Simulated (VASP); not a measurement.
# GdAlO3 (Pm-3m) in VASP: further runs

The runs below take GdAlO3 through single point, with PBEsol.

All numbers are computed with VASP 6.6.1; they aren't measurements. Logs are shortened: lines on timing, memory, paths and dates and some standing lists are left out, and cuts for length are marked.

### Step 1. The cell of the first run

Symmetry: Pm-3m, No. 221, cubic system. The conventional cell has a = 3.735 Å, b = 3.735 Å, c = 3.735 Å, α = 90.00°, β = 90.00°, γ = 90.00°. Within 3.5 Å of Gd (site symmetry m-3m) lie 12 O at 2.64 Å and 8 Al at 3.23 Å. Al (site symmetry m-3m) has 6 O at 1.87 Å within 2.5 Å. O (site symmetry 4/mmm) has 2 Al at 1.87 Å within 2.5 Å.

### Step 2. Single point, PBEsol, collinear spin, ferromagnetic start

INCAR reads:

```
  ALGO = Normal
  EDIFF = 1E-6
  ENCUT = 600
  GGA = PS
  GGA_COMPAT = False
  ISIF = 2
  ISMEAR = -1
  ISPIN = 2
  LASPH = True
  LCHARG = True
  LELF = True
  LMAXMIX = 6
  LORBIT = 11
  LREAL = False
  LVHAR = True
  LWAVE = False
  MAGMOM = 7 0 0 0 0
  NBANDS = 32
  NELM = 200
  NUPDOWN = 7.0
  PREC = Accurate
  SIGMA = 0.05
```

KPOINTS reads:

```
k-points
0
Gamma
  6 6 6
```

POSCAR reads:

```
GdAlO3
1.0
    3.7353280000      0.0000000000      0.0000000000
    0.0000000000      3.7353280000      0.0000000000
    0.0000000000      0.0000000000      3.7353280000
Gd Al O
1 1 3
Direct
    0.0000000000      0.0000000000      0.0000000000
    0.5000000000      0.5000000000      0.5000000000
    0.5000000000      0.5000000000      0.0000000000
    0.5000000000      0.0000000000      0.5000000000
    0.0000000000      0.5000000000      0.5000000000
```

Potentials or basis: VASP PAW PBE potentials, release 64 (Gd, Al, O).

Started as:

```
> cat potpaw_PBE.64/Gd/POTCAR potpaw_PBE.64/Al/POTCAR potpaw_PBE.64/O/POTCAR > POTCAR
> mpirun -np 1 vasp_std > vasp.out
```

OUTCAR:

```text
EDIFF = 1E-6
   ENCUT = 600
   GGA = PS
   ISIF = 2
   ISMEAR = -1
   ISPIN = 2
   LASPH = True
   LORBIT = 11
   LREAL = False
   NELM = 200
   NUPDOWN = 7.0
   PREC = Accurate

 ion  position               nearest neighbor table
   1  0.000  0.000  0.000-   3 2.64   4 2.64   5 2.64   4 2.64   5 2.64   3 2.64   5 2.64   5 2.64
                             3 2.64   4 2.64   4 2.64   3 2.64   2 3.23   2 3.23   2 3.23   2 3.23
   2  0.500  0.500  0.500-   3 1.87   4 1.87   5 1.87   3 1.87   4 1.87   5 1.87   1 3.23   1 3.23
                             1 3.23   1 3.23   1 3.23   1 3.23   1 3.23   1 3.23
   3  0.500  0.500  0.000-   2 1.87   2 1.87   1 2.64   1 2.64   1 2.64   1 2.64
   4  0.500  0.000  0.500-   2 1.87   2 1.87   1 2.64   1 2.64   1 2.64   1 2.64
   5  0.000  0.500  0.500-   2 1.87   2 1.87   1 2.64   1 2.64   1 2.64   1 2.64

  LATTYP: Found a simple cubic cell.
 ALAT       =     3.7353280000

  Lattice vectors:

 A1 = (   3.7353280000,   0.0000000000,   0.0000000000)
 A2 = (   0.0000000000,   3.7353280000,   0.0000000000)
 A3 = (   0.0000000000,   0.0000000000,   3.7353280000)

Analysis of symmetry for initial positions (statically):
=====================================================================
 Subroutine PRICEL returns:
 Original cell was already a primitive cell.

 Routine SETGRP: Setting up the symmetry group for a
 simple cubic supercell.

 Subroutine GETGRP returns: Found 48 space group operations
 (whereof 48 operations were pure point group operations)
 out of a pool of 48 trial point group operations.

The static configuration has the point symmetry O_h .

Analysis of symmetry for dynamics (positions and initial velocities):
=====================================================================
 Subroutine PRICEL returns:
 Original cell was already a primitive cell.

 Routine SETGRP: Setting up the symmetry group for a
 simple cubic supercell.

 Subroutine GETGRP returns: Found 48 space group operations
 (whereof 48 operations were pure point group operations)
 out of a pool of 48 trial point group operations.

The dynamic configuration has the point symmetry O_h .

Analysis of structural, dynamic, and magnetic symmetry:
=====================================================================
 Subroutine PRICEL returns:
 Original cell was already a primitive cell.

 Routine SETGRP: Setting up the symmetry group for a
 simple cubic supercell.

 Subroutine GETGRP returns: Found 48 space group operations
 (whereof 48 operations were pure point group operations)
[... 136 lines left out ...]
  volume of cell :       52.12
 maximum number of plane-waves:      1755
 NGX is ok and might be reduce to    30
   NGX = 15   NGY = 15   NGZ = 15

 number of electron      38.9999987 magnetization       6.9999991

 Free energy of the ion-electron system (eV)
  ---------------------------------------------------
  ext. energy  EPLUGINS =         0.00000000
  ---------------------------------------------------
  free energy    TOTEN  =       -48.26724359 eV

  energy without entropy =      -48.26724359  energy(sigma->0) =      -48.26724359

 E-fermi :   5.9232     XC(G=0): -12.2881

 val. band max:        5.2015895262   @ k =   0.5000   0.5000   0.5000
 cond. band min:       7.0625540558   @ k =   0.5000   0.0000   0.0000
 fundamental gap:      1.8609645295
 Fermi energy:         6.1952484192

 spin component 1

 k-point     1 :       0.0000    0.0000    0.0000
  band No.  band energies     occupation
      1     -38.6495      1.00000
      2     -15.9061      1.00000
      3     -15.9061      1.00000
      4     -15.9061      1.00000
      5     -13.7228      1.00000
      6     -11.1773      1.00000
[... 669 lines left out ...]
     30      18.0944      0.00000
     31      18.0944      0.00000
 Fermi energy:         5.9231627580

 spin component 2

 k-point     1 :       0.0000    0.0000    0.0000
  band No.  band energies     occupation
      1     -35.5578      1.00000
      2     -13.7318      1.00000
      3     -13.7318      1.00000
      4     -13.7318      1.00000
      5     -13.6778      1.00000
      6     -11.1601      1.00000
[... 669 lines left out ...]
     30      18.3627      0.00000
     31      18.3627      0.00000
 [bands above 31 left out]

------------------------ aborting loop because EDIFF is reached ----------------------------------------

  FORCE on cell =-STRESS in cart. coord.  units (eV):
  Direction    XX          YY          ZZ          XY          YZ          ZX
  --------------------------------------------------------------------------------------
  -------------------------------------------------------------------------------------
  Total       -2.0588071     -2.0588071     -2.0588071      0.0000000      0.0000000     -0.0000000
  in kB      -63.2907168    -63.2907168    -63.2907168      0.0000000      0.0000000     -0.0000000
  external PRESSURE =     -63.2907168 kB  Pullay stress =       0.0000000 kB

 VOLUME and BASIS-vectors are now :
 -----------------------------------------------------------------------------
  energy-cutoff  :      600.00
  volume of cell :       52.12
      direct lattice vectors                 reciprocal lattice vectors
     3.735328000  0.000000000  0.000000000     0.267714107  0.000000000  0.000000000
     0.000000000  3.735328000  0.000000000     0.000000000  0.267714107  0.000000000
     0.000000000  0.000000000  3.735328000     0.000000000  0.000000000  0.267714107

 POSITION                                       TOTAL-FORCE (eV/Angst)
 -----------------------------------------------------------------------------------
      0.00000      0.00000      0.00000         0.000000      0.000000      0.000000
      1.86766      1.86766      1.86766         0.000000      0.000000      0.000000
      1.86766      1.86766      0.00000         0.000000      0.000000      0.000000
      1.86766      0.00000      1.86766         0.000000      0.000000      0.000000
      0.00000      1.86766      1.86766         0.000000      0.000000      0.000000
 -----------------------------------------------------------------------------------
    total drift:                                0.000000      0.000000     -0.000000

  FREE ENERGIE OF THE ION-ELECTRON SYSTEM (eV)
  ---------------------------------------------------
  free  energy   TOTEN  =       -48.2672435899 eV

  energy  without entropy=      -48.2672435896  energy(sigma->0) =      -48.26724359

 total charge

# of ion       s       p       d       f       tot
--------------------------------------------------
    1        2.008   5.616   0.374   7.034  15.032
    2        0.314   0.434   0.000   0.000   0.747
    3        1.545   3.543   0.000   0.000   5.088
    4        1.545   3.543   0.000   0.000   5.088
    5        1.545   3.543   0.000   0.000   5.088
--------------------------------------------------
tot          6.958  16.678   0.374   7.034  31.043

 magnetization (x)

# of ion       s       p       d       f       tot
--------------------------------------------------
    1       -0.008  -0.078   0.035   6.830   6.779
    2       -0.000  -0.000   0.000   0.000  -0.000
    3        0.001   0.006   0.000   0.000   0.007
    4        0.001   0.006   0.000   0.000   0.007
    5        0.001   0.006   0.000   0.000   0.007
--------------------------------------------------
tot         -0.006  -0.060   0.035   6.830   6.800
```

OSZICAR:

```text
N       E                     dE             d eps       ncg     rms          rms(c)
DAV:   1     0.314142287027E+03    0.31414E+03   -0.17313E+04  3856   0.680E+03
DAV:   2    -0.115672151237E+02   -0.32571E+03   -0.28112E+03  4008   0.751E+02
DAV:   3    -0.484012541954E+02   -0.36834E+02   -0.36230E+02  4048   0.163E+02
[... 11 lines left out ...]
DAV:  15    -0.482672131956E+02   -0.42367E-04   -0.10808E-03  4368   0.515E-01    0.112E+00
DAV:  16    -0.482672485337E+02   -0.35338E-04   -0.14115E-04  4448   0.775E-02    0.764E-01
DAV:  17    -0.482672434520E+02    0.50817E-05   -0.12723E-04  3264   0.734E-01    0.435E-01
DAV:  18    -0.482672460993E+02   -0.26473E-05   -0.27322E-05  3856   0.180E-01    0.211E-01
DAV:  19    -0.482672438217E+02    0.22776E-05   -0.80449E-06  3632   0.148E-01    0.773E-02
DAV:  20    -0.482672435899E+02    0.23173E-06   -0.29459E-06  3080   0.711E-02
   1 F= -.48267244E+02 E0= -.48267244E+02  d E =-.312456E-09  mag=     7.0000
```

It took 71 s on 1 thread of Intel Xeon 6975P-C (Granite Rapids), shared host; peak memory 0.24 GiB.

Results:

```
Free energy                                           : -48.2672 eV
Pressure                                              : -6.3 GPa
Net moment                                            : 7.00 μB per cell
Site moments                                          : Gd +6.78; Al -0.00; O +0.01 μB
Valence electrons inside the program's atomic spheres : Gd 15.03; Al 0.75; O 5.09
```

Caveat: the PAW data sets were made with another functional, which shifts forces and pressure a little; spin-orbit coupling is left out, which moves the levels of the heavy elements; the total moment is fixed, so each spin has its own Fermi level; a cell with one magnetic atom can't hold antiferromagnetic order, which such compounds often take; without U or exact exchange the f levels are misplaced, which can shift volumes. The state reached can hang on the start; a lower one may exist.

### Step 3. Single point, PBEsol, collinear spin, ferromagnetic start

INCAR reads:

```
SYSTEM = GdAlO3
PREC = Accurate
ENCUT = 600
EDIFF = 1E-6
ISMEAR = -1
SIGMA = 0.05
LREAL = .FALSE.
LASPH = .TRUE.
NELM = 200
ALGO = Normal
ISIF = 2
LWAVE = .FALSE.
LCHARG = .FALSE.
ISPIN = 2
MAGMOM = 8.8 0 0 0 0
LORBIT = 11
NUPDOWN = 8.8
LMAXMIX = 6
GGA = PS
NBANDS = 32
GGA_COMPAT = .FALSE.
```

KPOINTS reads:

```
regular mesh
0
G
  6 6 6
  0 0 0
```

POSCAR is that of step 2.

Potentials or basis: VASP PAW PBE potentials, release 64 (Gd, Al, O).

Started as:

```
> cat potpaw_PBE.64/Gd/POTCAR potpaw_PBE.64/Al/POTCAR potpaw_PBE.64/O/POTCAR > POTCAR
> mpirun -np 1 vasp_std > vasp.out
```

It took 60 s on 1 thread of Intel Xeon 6975P-C (Granite Rapids), shared host; peak memory 0.24 GiB.

The run converged. Its results:

```
Free energy                                           : -43.4543 eV
Pressure                                              : 4.2 GPa
Net moment                                            : 8.80 μB per cell
Site moments                                          : Gd +7.24; Al -0.01; O +0.27 μB
Valence electrons inside the program's atomic spheres : Gd 15.23; Al 0.74; O 5.03
```

Caveat: the PAW data sets were made with another functional, which shifts forces and pressure a little; spin-orbit coupling is left out, which moves the levels of the heavy elements; the total moment is fixed, so each spin has its own Fermi level; a cell with one magnetic atom can't hold antiferromagnetic order, which such compounds often take; without U or exact exchange the f levels are misplaced, which can shift volumes.

### Step 4. Single point, PBEsol, collinear spin, ferromagnetic start

INCAR, as its differences from that of step 3:

```diff
@@ -14,5 +14,5 @@
 ISPIN = 2
-MAGMOM = 8.8 0 0 0 0
+MAGMOM = 10.5 0 0 0 0
 LORBIT = 11
-NUPDOWN = 8.8
+NUPDOWN = 10.5
 LMAXMIX = 6
```

KPOINTS is that of step 3.

POSCAR is that of step 3.

Potentials or basis: VASP PAW PBE potentials, release 64 (Gd, Al, O).

Started as:

```
> cat potpaw_PBE.64/Gd/POTCAR potpaw_PBE.64/Al/POTCAR potpaw_PBE.64/O/POTCAR > POTCAR
> mpirun -np 1 vasp_std > vasp.out
```

OUTCAR:

```text
SYSTEM = GdAlO3
   PREC = Accurate
   ENCUT = 600
   EDIFF = 1E-6
   ISMEAR = -1
   LREAL = .FALSE.
   LASPH = .TRUE.
   NELM = 200
   ISIF = 2
   ISPIN = 2
   LORBIT = 11
   NUPDOWN = 10.5
   GGA = PS

 ion  position               nearest neighbor table
   1  0.000  0.000  0.000-   3 2.64   4 2.64   5 2.64   4 2.64   5 2.64   3 2.64   5 2.64   5 2.64
                             3 2.64   4 2.64   4 2.64   3 2.64   2 3.23   2 3.23   2 3.23   2 3.23
   2  0.500  0.500  0.500-   3 1.87   4 1.87   5 1.87   3 1.87   4 1.87   5 1.87   1 3.23   1 3.23
                             1 3.23   1 3.23   1 3.23   1 3.23   1 3.23   1 3.23
   3  0.500  0.500  0.000-   2 1.87   2 1.87   1 2.64   1 2.64   1 2.64   1 2.64
   4  0.500  0.000  0.500-   2 1.87   2 1.87   1 2.64   1 2.64   1 2.64   1 2.64
   5  0.000  0.500  0.500-   2 1.87   2 1.87   1 2.64   1 2.64   1 2.64   1 2.64

  LATTYP: Found a simple cubic cell.
 ALAT       =     3.7353280000

  Lattice vectors:
[... 1590 lines left out ...]
      1.86766      1.86766      0.00000         0.000000      0.000000      0.000000
      1.86766      0.00000      1.86766         0.000000      0.000000      0.000000
      0.00000      1.86766      1.86766         0.000000      0.000000      0.000000
 -----------------------------------------------------------------------------------
    total drift:                                0.000000      0.000000     -0.000000

  FREE ENERGIE OF THE ION-ELECTRON SYSTEM (eV)
  ---------------------------------------------------
  free  energy   TOTEN  =       -37.2165628971 eV

  energy  without entropy=      -37.1738399890  energy(sigma->0) =      -37.19520144

 total charge

# of ion       s       p       d       f       tot
--------------------------------------------------
    1        2.009   5.543   0.930   6.941  15.423
    2        0.313   0.426   0.000   0.000   0.739
    3        1.583   3.389   0.000   0.000   4.972
    4        1.583   3.389   0.000   0.000   4.972
    5        1.583   3.389   0.000   0.000   4.972
--------------------------------------------------
tot          7.072  16.136   0.930   6.941  31.079

 magnetization (x)

# of ion       s       p       d       f       tot
--------------------------------------------------
    1        0.009  -0.068   0.762   6.894   7.597
    2       -0.003  -0.003   0.000   0.000  -0.006
    3        0.029   0.506   0.000   0.000   0.535
    4        0.029   0.506   0.000   0.000   0.535
    5        0.029   0.506   0.000   0.000   0.535
--------------------------------------------------
tot          0.094   1.447   0.762   6.894   9.197
```

Run time: 57 s. Hardware: 1 thread of Intel Xeon 6975P-C (Granite Rapids), shared host; peak memory 0.24 GiB.

What came out:

| Item | Value |
| --- | --- |
| Free energy | -37.2166 eV |
| Pressure | 20.2 GPa |
| Net moment | 10.50 μB per cell |
| Site moments | Gd +7.60; Al -0.01; O +0.54 μB |
| Valence electrons inside the program's atomic spheres | Gd 15.42; Al 0.74; O 4.97 |

Caveat: the PAW data sets were made with another functional, which shifts forces and pressure a little; spin-orbit coupling is left out, which moves the levels of the heavy elements; the total moment is fixed, so each spin has its own Fermi level; a cell with one magnetic atom can't hold antiferromagnetic order, which such compounds often take; without U or exact exchange the f levels are misplaced, which can shift volumes.

### Step 5. Single point, PBEsol, collinear spin, ferromagnetic start

INCAR reads:

```
ALGO = Normal ; EDIFF = 1E-6
ENCUT = 600 ; GGA = PS
GGA_COMPAT = F ; ISIF = 2
ISMEAR = -1 ; ISPIN = 2
LASPH = T ; LCHARG = F
LMAXMIX = 6 ; LORBIT = 11
LREAL = F ; LWAVE = F
MAGMOM = 14 0 0 0 0 ; NBANDS = 32
NELM = 200 ; NUPDOWN = 14.0
PREC = Accurate ; SIGMA = 0.05
```

KPOINTS reads:

```
k-points
0
Gamma
  6 6 6
```

POSCAR is that of step 4.

Started as:

```
> cat potpaw_PBE.64/Gd/POTCAR potpaw_PBE.64/Al/POTCAR potpaw_PBE.64/O/POTCAR > POTCAR
> mpirun -np 1 vasp_std > vasp.out
```

Run time: 53 s. Hardware: 1 thread of Intel Xeon 6975P-C (Granite Rapids), shared host; peak memory 0.24 GiB.

The run converged. Its results:

| Property | Result |
| --- | --- |
| Free energy | -21.0430 eV |
| Pressure | 63.4 GPa |
| Net moment | 14.00 μB per cell |
| Site moments | Gd +8.13; Al +0.09; O +1.07 μB |
| Valence electrons inside the program's atomic spheres | Gd 15.74; Al 0.80; O 4.83 |

Caveat: the PAW data sets were made with another functional, which shifts forces and pressure a little; spin-orbit coupling is left out, which moves the levels of the heavy elements; the total moment is fixed, so each spin has its own Fermi level; a cell with one magnetic atom can't hold antiferromagnetic order, which such compounds often take; without U or exact exchange the f levels are misplaced, which can shift volumes. The state reached can hang on the start; a lower one may exist.

### Step 6. Summary

```csv
fixed moment (μB),pressure (GPa),moment (μB)
7.0,-6.3,7.00
8.8,4.2,8.80
10.5,20.2,10.50
14.0,63.4,14.00
```

Alike in all rows: task single point; level PBEsol; potentials or basis VASP PAW PBE potentials, release 64 (Gd, Al, O); spin collinear, ferromagnetic start; cell as given; k mesh 6 × 6 × 6; cutoff (eV) 600; smearing fermi-dirac 0.05 eV.

Caveats: the PAW data sets were made with another functional, which shifts forces and pressure a little; spin-orbit coupling is left out, which moves the levels of the heavy elements; the total moment is fixed, so each spin has its own Fermi level; a cell with one magnetic atom can't hold antiferromagnetic order, which such compounds often take; without U or exact exchange the f levels are misplaced, which can shift volumes.

Total energies depend on the potentials used, so only differences within one code and one set of settings carry meaning.
